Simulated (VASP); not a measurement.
# Gap of Bi2Te3 (Tellurobismuthite), level by level, part 2 of 2

Aim: the band gap of Bi2Te3 (Tellurobismuthite) at many levels of theory on one cell, with the cost of each. LASPH is on for some levels and off for others; the table marks which. The start is a cell from a database of measured crystal structures.

VASP 6.6.1, plane waves and PAW; the level of theory is named at each step.

So far, least gap on mesh and path (eV): step 2 (bands, level LDA) 0.203; step 3 (bands, level PBEsol) 0.233; step 4 (bands, level PBE) 0.285; step 5 (bands, level r2SCAN) 0.510; step 6 (bands, level TB-mBJ) 0.678.

## 7. Bands with BLYP

This step: BLYP; plane waves and PAW (Bi_d, Te) (VASP 6.6.1).

BLYP comes from molecular chemistry and underbinds dense solids.

File INCAR:

```
SYSTEM = Bi2Te3
PREC = Accurate
ENCUT = 400
EDIFF = 1E-06
NELM = 100
ISMEAR = 0
SIGMA = 0.02
LREAL = .FALSE.
ALGO = Normal
GGA = B5
ALDAX = 1
AGGAX = 1
AGGAC = 1
ALDAC = 0
NBANDS = 39
LORBIT = 11
LWAVE = .FALSE.
LCHARG = .FALSE.
KPAR = 8
```

File POSCAR:

```
Bi2Te3
1.0
    2.1930000000      1.2661291403     10.1656666667
   -2.1930000000      1.2661291403     10.1656666667
    0.0000000000     -2.5322582807     10.1656666667
Bi Te
2 3
Direct
    0.4000000000      0.4000000000      0.4000000000
    0.6000000000      0.6000000000      0.6000000000
    0.0000000000      0.0000000000      0.0000000000
    0.2095000000      0.2095000000      0.2095000000
    0.7905000000      0.7905000000      0.7905000000
```

File KPOINTS:

```
Automatic mesh
0
Gamma
4 4 4
0 0 0
```

File KPOINTS_OPT:

```
Line mode
16
Line-mode
Reciprocal
  0.00000000   0.00000000   0.00000000 GAMMA
  0.50000000   0.00000000   0.00000000 L

  0.50000000   0.00000000   0.00000000 L
  0.50000000   0.17700839  -0.17700839 B1

  0.82299161   0.50000000   0.17700839 B
  0.50000000   0.50000000   0.50000000 Z

  0.50000000   0.50000000   0.50000000 Z
  0.00000000   0.00000000   0.00000000 GAMMA

  0.00000000   0.00000000   0.00000000 GAMMA
  0.33850420   0.00000000  -0.33850420 X

  0.66149580   0.33850420   0.00000000 Q
  0.50000000   0.50000000   0.00000000 F

  0.50000000   0.50000000   0.00000000 F
  0.66149580   0.66149580   0.17700839 P1

  0.66149580   0.66149580   0.17700839 P1
  0.50000000   0.50000000   0.50000000 Z

  0.50000000   0.00000000   0.00000000 L
  0.82299161   0.33850420   0.33850420 P
```

Potentials, in the order of the species: Bi_d and Te (PBE family, release 64).

Started as:

```console
> mpirun -np 8 vasp_std
```

It took 8.7 min on 8 MPI ranks of AMD EPYC 7R43, shared host; peak memory 4.9 GiB; 69 min of CPU time.

At this level the cell is under a pressure of 5.6 GPa, so at these settings it is away from equilibrium.

The electronic bands at the labelled points (eV, zero at the valence-band top; v1 is the highest filled band, c1 the lowest empty one):

```csv
point,v4,v3,v2,v1,c1,c2,c3,c4
Γ,-1.75,-0.89,-0.89,0.00,0.32,0.60,0.60,1.95
0.47 of the way,-1.90,-1.03,-0.90,-0.59,1.01,1.37,1.44,2.32
L,-2.93,-2.39,-0.94,-0.51,0.58,1.01,2.70,2.84
0.47 of the way,-2.37,-2.17,-1.87,-1.55,2.05,2.09,2.67,2.80
B1,-2.57,-1.94,-0.99,-0.80,1.18,1.41,2.46,3.17
jump to B,-2.57,-1.94,-0.99,-0.80,1.18,1.41,2.46,3.17
0.47 of the way,-1.62,-1.55,-1.29,-1.24,1.58,1.89,1.96,2.22
Z,-1.46,-1.18,-1.18,-0.44,0.85,1.08,1.08,1.58
0.53 of the way,-1.61,-1.00,-1.00,-0.24,0.59,0.78,0.78,1.86
Γ,-1.75,-0.89,-0.89,0.00,0.32,0.60,0.60,1.95
0.47 of the way,-2.40,-0.79,-0.70,-0.47,0.75,1.20,1.29,2.61
X,-2.96,-1.63,-1.39,-0.68,1.06,1.96,2.00,3.55
jump to Q,-2.96,-1.63,-1.39,-0.68,1.06,1.96,2.00,3.55
0.47 of the way,-3.16,-0.96,-0.62,-0.60,0.88,0.89,1.22,3.41
F,-1.98,-1.82,-1.56,-0.97,0.86,1.55,1.98,2.62
0.53 of the way,-2.21,-1.58,-1.50,-1.05,0.96,1.48,1.85,2.62
P1,-2.46,-1.38,-1.32,-1.23,1.17,1.32,1.63,2.65
0.47 of the way,-2.29,-1.39,-0.95,-0.56,0.95,1.13,1.91,2.65
Z,-1.46,-1.18,-1.18,-0.44,0.85,1.08,1.08,1.58
jump to L,-2.93,-2.39,-0.94,-0.51,0.58,1.01,2.70,2.84
0.47 of the way,-2.79,-1.97,-1.07,-0.77,0.84,1.18,2.07,2.78
P,-2.46,-1.38,-1.32,-1.23,1.17,1.32,1.63,2.65
```

Of the projections kept (Bi, Te), the largest for each band there; the rest of the weight can lie on other orbitals:

```csv
point,v4,v3,v2,v1,c1,c2,c3,c4
Γ,Te 0.72,Te 0.94,Te 0.94,Te 0.79,Bi 0.68,Bi 0.72,Bi 0.72,Te 0.51
L,Te 0.66,Te 0.86,Te 0.94,Te 0.82,Bi 0.66,Bi 0.65,Te 0.60,Te 0.63
B1,Te 0.53,Te 0.86,Te 0.88,Te 0.79,Bi 0.55,Bi 0.61,Te 0.56,Bi 0.53
B,Te 0.53,Te 0.86,Te 0.88,Te 0.79,Bi 0.55,Bi 0.61,Te 0.56,Bi 0.53
Z,Te 0.60,Te 0.94,Te 0.94,Te 0.59,Te 0.61,Bi 0.58,Bi 0.58,Bi 0.64
Γ,Te 0.72,Te 0.94,Te 0.94,Te 0.79,Bi 0.68,Bi 0.72,Bi 0.72,Te 0.51
```

The gap is 0.32 eV, direct at Γ. Against LDA that is +0.12 eV; this run took 1.2 times the core time.

## 8. Bands with AM05

This step: AM05; plane waves and PAW (Bi_d, Te) (VASP 6.6.1).

AM05 is built from the electron gas and the surface model, and does well on lattice constants.

INCAR, as its differences from that of step 7:

```diff
@@ -9,7 +9,3 @@
 ALGO = Normal
-GGA = B5
-ALDAX = 1
-AGGAX = 1
-AGGAC = 1
-ALDAC = 0
+GGA = AM
 NBANDS = 39
```

POSCAR is that of step 7.

KPOINTS is that of step 7.

KPOINTS_OPT is that of step 7.

Started as:

```console
> mpirun -np 8 vasp_std
```

Elapsed: 7.2 min, on 8 MPI ranks; peak memory 5.1 GiB.

The electronic bands at the labelled points (eV, zero at the valence-band top; v1 is the highest filled band, c1 the lowest empty one):

```csv
point,v4,v3,v2,v1,c1,c2,c3,c4
Γ,-1.70,-0.85,-0.85,0.00,0.27,0.65,0.65,1.96
0.47 of the way,-1.91,-0.98,-0.87,-0.56,1.01,1.39,1.50,2.41
L,-2.91,-2.41,-0.90,-0.51,0.56,1.06,2.74,2.78
0.47 of the way,-2.38,-2.16,-1.85,-1.54,2.08,2.13,2.72,2.85
B1,-2.56,-1.94,-0.97,-0.77,1.19,1.45,2.52,3.24
jump to B,-2.56,-1.94,-0.97,-0.77,1.19,1.45,2.52,3.24
0.47 of the way,-1.58,-1.52,-1.26,-1.21,1.62,1.92,1.99,2.27
Z,-1.41,-1.14,-1.14,-0.44,0.82,1.13,1.13,1.64
0.53 of the way,-1.56,-0.96,-0.96,-0.25,0.56,0.83,0.83,1.86
Γ,-1.70,-0.85,-0.85,0.00,0.27,0.65,0.65,1.96
0.47 of the way,-2.38,-0.76,-0.69,-0.43,0.78,1.23,1.33,2.67
X,-2.98,-1.62,-1.38,-0.64,1.07,2.00,2.05,3.63
jump to Q,-2.98,-1.62,-1.38,-0.64,1.07,2.00,2.05,3.63
0.47 of the way,-3.16,-0.93,-0.59,-0.56,0.86,0.90,1.25,3.35
F,-2.00,-1.82,-1.53,-0.95,0.85,1.50,2.05,2.64
0.53 of the way,-2.22,-1.59,-1.47,-1.04,0.95,1.44,1.92,2.61
P1,-2.46,-1.34,-1.32,-1.23,1.17,1.29,1.69,2.60
0.47 of the way,-2.25,-1.36,-0.91,-0.57,0.97,1.20,1.94,2.68
Z,-1.41,-1.14,-1.14,-0.44,0.82,1.13,1.13,1.64
jump to L,-2.91,-2.41,-0.90,-0.51,0.56,1.06,2.74,2.78
0.47 of the way,-2.77,-1.98,-1.03,-0.77,0.81,1.23,2.10,2.70
P,-2.46,-1.34,-1.32,-1.23,1.17,1.29,1.69,2.60
```

Of the projections kept (Bi, Te), the largest for each band there; the rest of the weight can lie on other orbitals:

```csv
point,v4,v3,v2,v1,c1,c2,c3,c4
Γ,Te 0.72,Te 0.94,Te 0.94,Te 0.77,Bi 0.67,Bi 0.72,Bi 0.72,Te 0.53
L,Te 0.66,Te 0.86,Te 0.93,Te 0.81,Bi 0.65,Bi 0.64,Te 0.60,Te 0.66
B1,Te 0.54,Te 0.86,Te 0.87,Te 0.78,Bi 0.54,Bi 0.61,Te 0.57,Bi 0.53
B,Te 0.54,Te 0.86,Te 0.87,Te 0.78,Bi 0.54,Bi 0.61,Te 0.57,Bi 0.53
Z,Te 0.60,Te 0.94,Te 0.94,Te 0.58,Te 0.63,Bi 0.58,Bi 0.58,Bi 0.64
Γ,Te 0.72,Te 0.94,Te 0.94,Te 0.77,Bi 0.67,Bi 0.72,Bi 0.72,Te 0.53
```

The gap is 0.27 eV, direct at Γ. Against LDA that is +0.06 eV; the cost is about the same.

## 9. Starting orbitals for the hybrid

This step: PBE; plane waves and PAW (Bi_d, Te) (VASP 6.6.1).

A hybrid converges badly from random orbitals, so a cheap semilocal run writes a WAVECAR on the same mesh first.

File INCAR:

```
SYSTEM = Bi2Te3
PREC = Accurate
ENCUT = 400
EDIFF = 1E-05
NELM = 100
ISMEAR = 0
SIGMA = 0.02
LREAL = .FALSE.
ALGO = Normal
GGA = PE
NBANDS = 30
LORBIT = 11
LWAVE = .TRUE.
LCHARG = .FALSE.
KPAR = 8
```

POSCAR is that of step 8.

KPOINTS is that of step 8.

Started as:

```console
> mpirun -np 8 vasp_std
```

The job ended after 57 s (8 MPI ranks; peak memory 5 GiB).

The gap is read on the k-mesh alone, so it is an upper bound where the band edges lie off the mesh.

Numbers from this step:

| Property | Result |
| --- | --- |
| SCF cycles | 12 |
| bands | 30 |
| free energy (TOTEN) | -18.34 eV |
| Fermi energy | 6.380 eV |
| pressure | 1.836 GPa |
| gap on the k-mesh | 0.2848 eV |
| least direct gap on the k-mesh | 0.2848 eV |

## 10. Bands with HSE06

This step: HSE06; plane waves and PAW (Bi_d, Te) (VASP 6.6.1).

HSE06 mixes in a quarter of exact exchange at short range, at far higher cost; in semiconductors this cures much of the gap error, while metals seldom gain.

File INCAR:

```
SYSTEM = Bi2Te3
PREC = Accurate
ENCUT = 400
EDIFF = 1E-06
NELM = 100
ISMEAR = 0
SIGMA = 0.02
LREAL = .FALSE.
ALGO = Normal
LHFCALC = .TRUE.
AEXX = 0.25
GGA = PE
HFSCREEN = 0.2
LASPH = .TRUE.
NBANDS = 30
PRECFOCK = Fast
LORBIT = 11
LWAVE = .FALSE.
LCHARG = .FALSE.
KPAR = 8
```

POSCAR is that of step 9.

KPOINTS is that of step 9.

KPOINTS_OPT, as its differences from that of step 8:

```diff
@@ -1,3 +1,3 @@
 Line mode
-16
+6
 Line-mode
```

The WAVECAR or CHGCAR of an earlier step is read.

Started as:

```console
> mpirun -np 8 vasp_std
```

Wall time 81 min (8 MPI ranks).

The run was cut off at its time limit.

More ranks or a longer limit would be the way on.

## 11. Bands with PBE0

This step: PBE0; plane waves and PAW (Bi_d, Te) (VASP 6.6.1).

PBE0 keeps a quarter of exact exchange at all ranges; it tends to overshoot small gaps.

INCAR, as its differences from that of step 10:

```diff
@@ -12,3 +12,2 @@
 GGA = PE
-HFSCREEN = 0.2
 LASPH = .TRUE.
@@ -16,2 +15,3 @@
 PRECFOCK = Fast
+HFRCUT = -1
 LORBIT = 11
```

POSCAR is that of step 10.

KPOINTS is that of step 10.

KPOINTS_OPT is that of step 10.

Started as:

```console
> mpirun -np 8 vasp_std
```

Run time: 63 min. Hardware: 8 MPI ranks.

The run was cut off at its time limit.

More ranks or a longer limit would be the way on.

## 12. The ladder as a table

This step: ladder of functionals on one cell; plane waves and PAW (VASP 6.6.1).

Derived from the runs above.

A gap of 0 means none; cost is the wall time of each run, as given at its step, times its ranks, without the set-up around it; LASPH differs between rows, which moves results and costs too. Results by level, by row:

```csv
level,gap (eV),least direct gap (eV),pressure (GPa),cost (core minutes),LASPH
LDA,0.203,0.203,-1.59,55.9,off
PBEsol,0.233,0.233,-0.65,56.8,off
PBE,0.285,0.285,1.82,58.3,off
r2SCAN,0.51,0.51,1.25,254,on
TB-mBJ,0.678,0.678,-,82.3,on
BLYP,0.318,0.318,5.6,69.6,off
AM05,0.266,0.266,-0.3,57.9,off
```

## 13. Outcome

| Item | Value |
| --- | --- |
| gap, LDA | 0.203 eV |
| gap, PBEsol | 0.233 eV |
| gap, PBE | 0.285 eV |
| gap, r2SCAN | 0.510 eV |
| gap, TB-mBJ | 0.678 eV |
| gap, BLYP | 0.318 eV |
| gap, AM05 | 0.266 eV |

What this shows: For Bi2Te3 (Tellurobismuthite) the functional decides between a gap of 0.203 eV (LDA) and 0.678 eV (TB-mBJ), while across these levels the cost spans a factor of 4.6. All levels use one geometry and one mesh, kept coarse to afford the hybrids, so no gap here is fully converged. Costs come from a shared host. Not obtained: HSE06, because the run hit its time limit. Not obtained: PBE0, because the run hit its time limit. Spin-orbit coupling is left out, and with elements this heavy it would split and shift bands near the edges, and it can change the kind of a small gap. These are single-particle gaps of a static lattice, without excitons or temperature. LASPH is on for some levels and off for others, so differences between them are not the functional's alone.

[Lines on the potential files, build, host, timing and source positions are cut from VASP's logs without a mark.]

[Logs are printed without paths, hosts, clocks, repeated set-up lines and the standing remarks that a program may print on its own settings, such as how far it seeks lower states.]

[Hosts, paths, dates, database ids (printed as entryN), source tags and the programs' standing remarks are cut or masked in the printed files.]

[A measured line is paired with the nearest computed mode of its activity, which favours agreement.]

[In band tables of VASP the shares of atoms and orbitals are scaled to a sum of 1 inside the atoms' spheres.]
